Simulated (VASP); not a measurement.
# Tl5In (P-62m) in VASP: relaxation of cell and atoms with PBEsol

Aim: the relaxation of cell and atoms of Tl5In with PBEsol.

All numbers are computed with VASP 6.6.1; they aren't measurements. Logs are shortened: lines on timing, memory, paths and dates and some standing lists are left out, and cuts for length are marked.

## Step 1: The cell of the first run

The structure is hexagonal, space group P-62m (No. 189). The conventional cell has a = 6.042 Å, b = 6.042 Å, c = 5.348 Å, α = 90.00°, β = 90.00°, γ = 120.00°. Tl (site symmetry m2m) has 2 In at 3.35 Å and 10 Tl at 3.35 to 3.49 Å within 4.4 Å. Within 4.4 Å of Tl (site symmetry -6) lie 9 Tl at 3.35 to 3.49 Å and 3 In at 3.49 Å. Within 4.4 Å of In (site symmetry -62m) lie 12 Tl at 3.35 to 3.49 Å.

## Step 2: Relaxation of cell and atoms, PBEsol

INCAR

```
SYSTEM = Tl5In
ALGO = Normal
EDIFF = 1E-6
EDIFFG = -0.015
ENCUT = 600
GGA = PS
IBRION = 2
ISIF = 3
ISMEAR = 0
LASPH = .True.
LCHARG = .False.
LREAL = .False.
LWAVE = .False.
NELM = 100
NSW = 80
PREC = Accurate
SIGMA = 0.1
```

KPOINTS

```
k-points
0
Gamma
  8 6 6
  0 0 0
```

POSCAR

```
Tl5In
1.0
    0.0000000000      0.0000000000     -5.3482953430
   -5.2325886019     -3.0210364379      0.0000000000
    0.0000000000      6.0420728757      0.0000000000
Tl In
5 1
Direct
    0.7500000000      0.6666666667      0.6666666667
    0.7500000000      1.0000000000      0.3333333333
    0.7500000000      0.3333333333      0.0000000000
    0.2500000000      0.3333333333      0.3333333333
    0.2500000000      1.0000000000      0.6666666667
    0.2500000000      0.6666666667      1.0000000000
```

Potentials or basis: VASP PAW PBE potentials, release 64 (Tl_d, In_d).

The run is started by

```sh
$ cat potpaw_PBE.64/Tl_d/POTCAR potpaw_PBE.64/In_d/POTCAR > POTCAR
$ mpirun -np 1 vasp_std > vasp.out
```

OUTCAR:

```text
SYSTEM = Tl5In
   EDIFF = 1E-6
   EDIFFG = -0.015
   ENCUT = 600
   GGA = PS
   IBRION = 2
   ISIF = 3
   ISMEAR = 0
   LASPH = .True.
   LREAL = .False.
   NELM = 100
   NSW = 80
   PREC = Accurate

 ion  position               nearest neighbor table
   1  0.750  0.667  0.667-   6 3.35   6 3.35   5 3.35   5 3.35   4 3.35   4 3.35   2 3.49   3 3.49
                             3 3.49   2 3.49   2 3.49   3 3.49
   2  0.750  0.000  0.333-   6 3.35   6 3.35   4 3.35   4 3.35   5 3.35   5 3.35   1 3.49   3 3.49
                             3 3.49   3 3.49   1 3.49   1 3.49
   3  0.750  0.333  0.000-   5 3.35   5 3.35   4 3.35   4 3.35   6 3.35   6 3.35   1 3.49   2 3.49
                             1 3.49   2 3.49   2 3.49   1 3.49
   4  0.250  0.333  0.333-   3 3.35   3 3.35   2 3.35   2 3.35   1 3.35   1 3.35   5 3.49   6 3.49
                             6 3.49   5 3.49   5 3.49   6 3.49
   5  0.250  0.000  0.667-   3 3.35   3 3.35   1 3.35   1 3.35   2 3.35   2 3.35   4 3.49   6 3.49
                             6 3.49   4 3.49   6 3.49   4 3.49
   6  0.250  0.667  0.000-   2 3.35   2 3.35   1 3.35   1 3.35   3 3.35   3 3.35   4 3.49   5 3.49
                             4 3.49   5 3.49   5 3.49   4 3.49

  LATTYP: Found a hexagonal cell.
 ALAT       =     6.0420728757
 C/A-ratio  =     0.8851755768

  Lattice vectors:

 A1 = (  -5.2325886019,  -3.0210364379,   0.0000000000)
 A2 = (   0.0000000000,   6.0420728757,   0.0000000000)
 A3 = (   0.0000000000,   0.0000000000,  -5.3482953430)

Analysis of symmetry for initial positions (statically):
=====================================================================
 Subroutine PRICEL returns:
 Original cell was already a primitive cell.

 Routine SETGRP: Setting up the symmetry group for a
 hexagonal supercell.

 Subroutine GETGRP returns: Found 12 space group operations
 (whereof  2 operations were pure point group operations)
 out of a pool of 24 trial point group operations.

The static configuration has the point symmetry C_1h.
 The point group associated with its full space group is D_3h.

Analysis of symmetry for dynamics (positions and initial velocities):
=====================================================================
 Subroutine PRICEL returns:
 Original cell was already a primitive cell.

 Routine SETGRP: Setting up the symmetry group for a
 hexagonal supercell.

 Subroutine GETGRP returns: Found 12 space group operations
 (whereof  2 operations were pure point group operations)
 out of a pool of 24 trial point group operations.

The dynamic configuration has the point symmetry C_1h.
 The point group associated with its full space group is D_3h.
[... 118 lines left out ...]
   NELECT =      78.0000    total number of electrons
   NUPDOWN=      -1.0000    fix difference up-down
   EMIN   =  10.00;   EMAX   =-10.00  energy-range for DOS
   EFERMI =   0.00;   METHOD = LEGACY
   ISMEAR =     0;   SIGMA  =   0.10  broadening in eV -4-tet -1-fermi 0-gaus
   EFERMI_NEDOS =   21; number of points for ismear=-14 and -15
   IALGO  =     38    algorithm
   IMIX   =      4    mixing-type and parameters
     AMIX     =   0.40;   BMIX     =  1.00
     AMIX_MAG =   1.60;   BMIX_MAG =  1.00
  volume/ion in A,a.u.               =      28.18       190.18
  Fermi-wavevector in a.u.,A,eV,Ry     =   1.264932  2.390374 21.770030  1.600052
  Thomas-Fermi vector in A             =   2.398211
   LORBIT       =      0    0 simple, 1 ext, 2 COOP (PROOUT), +10 PAW based schemes
   GGA     = PS    functional components
   LHFCALC =     F    Hartree Fock is set to
   AEXX    =    0.0000 exact exchange contribution
   IVDW    =     0    specifies the selected vdW correction
   LEPSILON=     F    determine dielectric tensor
   LRPA    =     F    only Hartree local field effects (RPA)
 conjugate gradient relaxation of ions
 non-spin polarized calculation
 Gauss-broadening in eV      SIGMA  =   0.10
  energy-cutoff  :      600.00
  volume of cell :      169.09
 maximum number of plane-waves:      5666
 NGX is ok and might be reduce to    48
   NGX = 21   NGY = 25   NGZ = 25

--------------------------------------- Ionic step        1  -------------------------------------------

 number of electron      78.0000001 magnetization

 Free energy of the ion-electron system (eV)
  ---------------------------------------------------
  ext. energy  EPLUGINS =         0.00000000
  ---------------------------------------------------
  free energy    TOTEN  =       -16.11611602 eV

  energy without entropy =      -16.10933180  energy(sigma->0) =      -16.11272391

------------------------ aborting loop because EDIFF is reached ----------------------------------------

  FORCE on cell =-STRESS in cart. coord.  units (eV):
  Direction    XX          YY          ZZ          XY          YZ          ZX
  --------------------------------------------------------------------------------------
  -------------------------------------------------------------------------------------
  Total        0.0784106      0.0784106     -0.0987945      0.0000000     -0.0000000      0.0000000
  in kB        0.7429634      0.7429634     -0.9361065      0.0000000     -0.0000000      0.0000000
  external PRESSURE =       0.1832734 kB  Pullay stress =       0.0000000 kB
[... 267 lines left out ...]
--------------------------------------- Ionic step        8  -------------------------------------------

 number of electron      77.9999994 magnetization

 Free energy of the ion-electron system (eV)
  ---------------------------------------------------
  ext. energy  EPLUGINS =         0.00000000
  ---------------------------------------------------
  free energy    TOTEN  =       -16.11902432 eV

  energy without entropy =      -16.11278775  energy(sigma->0) =      -16.11590604

 E-fermi :   6.5005     XC(G=0): -10.3672

 val. band max:        6.4669182234   @ k =   0.2500   0.1667   0.0000
 cond. band min:       6.5865805910   @ k =   0.5000   0.0000   0.0000
 fundamental gap:      0.1196623676
 Fermi energy:         6.5005255494

 k-point     1 :       0.0000    0.0000    0.0000
  band No.  band energies     occupation
      1      -7.8883      2.00000
      2      -7.8803      2.00000
      3      -7.8803      2.00000
      4      -7.8725      2.00000
      5      -7.8725      2.00000
      6      -5.2196      2.00000
[... 1165 lines left out ...]
     45       9.8509      0.00000
     46      11.1959      0.00000

 [... further k-points ...]

------------------------ aborting loop because EDIFF is reached ----------------------------------------

  FORCE on cell =-STRESS in cart. coord.  units (eV):
  Direction    XX          YY          ZZ          XY          YZ          ZX
  --------------------------------------------------------------------------------------
  -------------------------------------------------------------------------------------
  Total        0.0005315      0.0005315     -0.0468919      0.0000000     -0.0000000      0.0000000
  in kB        0.0050302      0.0050302     -0.4438016      0.0000000     -0.0000000      0.0000000
  external PRESSURE =      -0.1445804 kB  Pullay stress =       0.0000000 kB
[... 21 lines left out ...]
  FREE ENERGIE OF THE ION-ELECTRON SYSTEM (eV)
  ---------------------------------------------------
  free  energy   TOTEN  =       -16.1190243248 eV

  energy  without entropy=      -16.1127877542  energy(sigma->0) =      -16.11590604

 reached required accuracy - stopping structural energy minimisation
```

CONTCAR:

```text
Tl5In
   1.00000000000000
     0.0000000000000000   -0.0000000000000000   -5.3394013212046829
    -5.2399717512329813   -3.0252991011549160   -0.0000000000000000
     0.0000000000000801    6.0505982022095521   -0.0000000000000000
  Tl              In
     5     1
Direct
     0.7500000000000000    0.6666666667000030    0.6708241752450864
     0.7500000000000000    0.9958424914549164    0.3291758247549136
     0.7500000000000000    0.3374908418450804    0.0000000000000000
     0.2500000000000000    0.3333333332999970    0.3333333332999970
     0.2500000000000000    1.0000000000000000    0.6666666667000030
     0.2500000000000000    0.6666666667000030    1.0000000000000000

  0.00000000E+00  0.00000000E+00  0.00000000E+00
  0.00000000E+00  0.00000000E+00  0.00000000E+00
  0.00000000E+00  0.00000000E+00  0.00000000E+00
  0.00000000E+00  0.00000000E+00  0.00000000E+00
  0.00000000E+00  0.00000000E+00  0.00000000E+00
  0.00000000E+00  0.00000000E+00  0.00000000E+00
```

Wall time 25 min (1 thread of Intel Xeon 6975P-C (Granite Rapids), shared host); peak memory 0.51 GiB.

What came out:

| Item | Value |
| --- | --- |
| Free energy | -16.1190 eV |
| Relaxed volume | 28.21 Å³/atom |
| Relaxed cell | a = 5.339 Å, b = 6.051 Å, c = 6.051 Å, α = 120.00°, β = 90.00°, γ = 90.00° |
| Space group after relaxing (to 0.1 Å) | P-62m (No. 189) |
| Energy gained by relaxing | 0.5 meV/atom |
| Ionic steps | 8 |
| Pressure after relaxing | 0.0 GPa |
| Largest force after relaxing | 0.004 eV/Å |
| Band gap on the k mesh | zero (bands 39 and 40 overlap by 2.83 eV) |

Forces in eV/Å, atoms in the order of the input:
```
Tl   0.000 -0.004  0.000
Tl  -0.004  0.002  0.000
Tl   0.004  0.002  0.000
Tl   0.000  0.000  0.000
Tl   0.000  0.000  0.000
In   0.000  0.000  0.000
```

The path:
| step | energy change (eV) | largest force (eV/Å) | pressure (GPa) | volume (Å³) |
| --- | --- | --- | --- | --- |
| 1 | 0.0000 | 0.0739 | 0.02 | 169.09 |
| 2 | -0.0009 | 0.0629 | 0.01 | 169.17 |
| 3 | -0.0023 | 0.0357 | -0.02 | 169.37 |
| 4 | -0.0011 | 0.0200 | -0.06 | 169.77 |
| 5 | -0.0025 | 0.0219 | -0.07 | 169.48 |
| 6 | -0.0028 | 0.0045 | 0.04 | 169.03 |
| 7 | -0.0028 | 0.0021 | 0.06 | 168.96 |
| 8 | -0.0029 | 0.0045 | -0.01 | 169.29 |

Final structure:
```
CELL_PARAMETERS angstrom
0.00000 0.00000 -5.33940
-5.23997 -3.02530 0.00000
0.00000 6.05060 0.00000
ATOMIC_POSITIONS crystal
Tl 0.75000 0.66667 0.67082
Tl 0.75000 0.99584 0.32918
Tl 0.75000 0.33749 0.00000
Tl 0.25000 0.33333 0.33333
Tl 0.25000 0.00000 0.66667
In 0.25000 0.66667 0.00000
```

Caveat: the PAW data sets were made with another functional, which shifts forces and pressure a little; spin-orbit coupling is left out, which moves the levels of the heavy elements.

The gap in the log of VASP goes by the Fermi energy; the results here count the filled bands.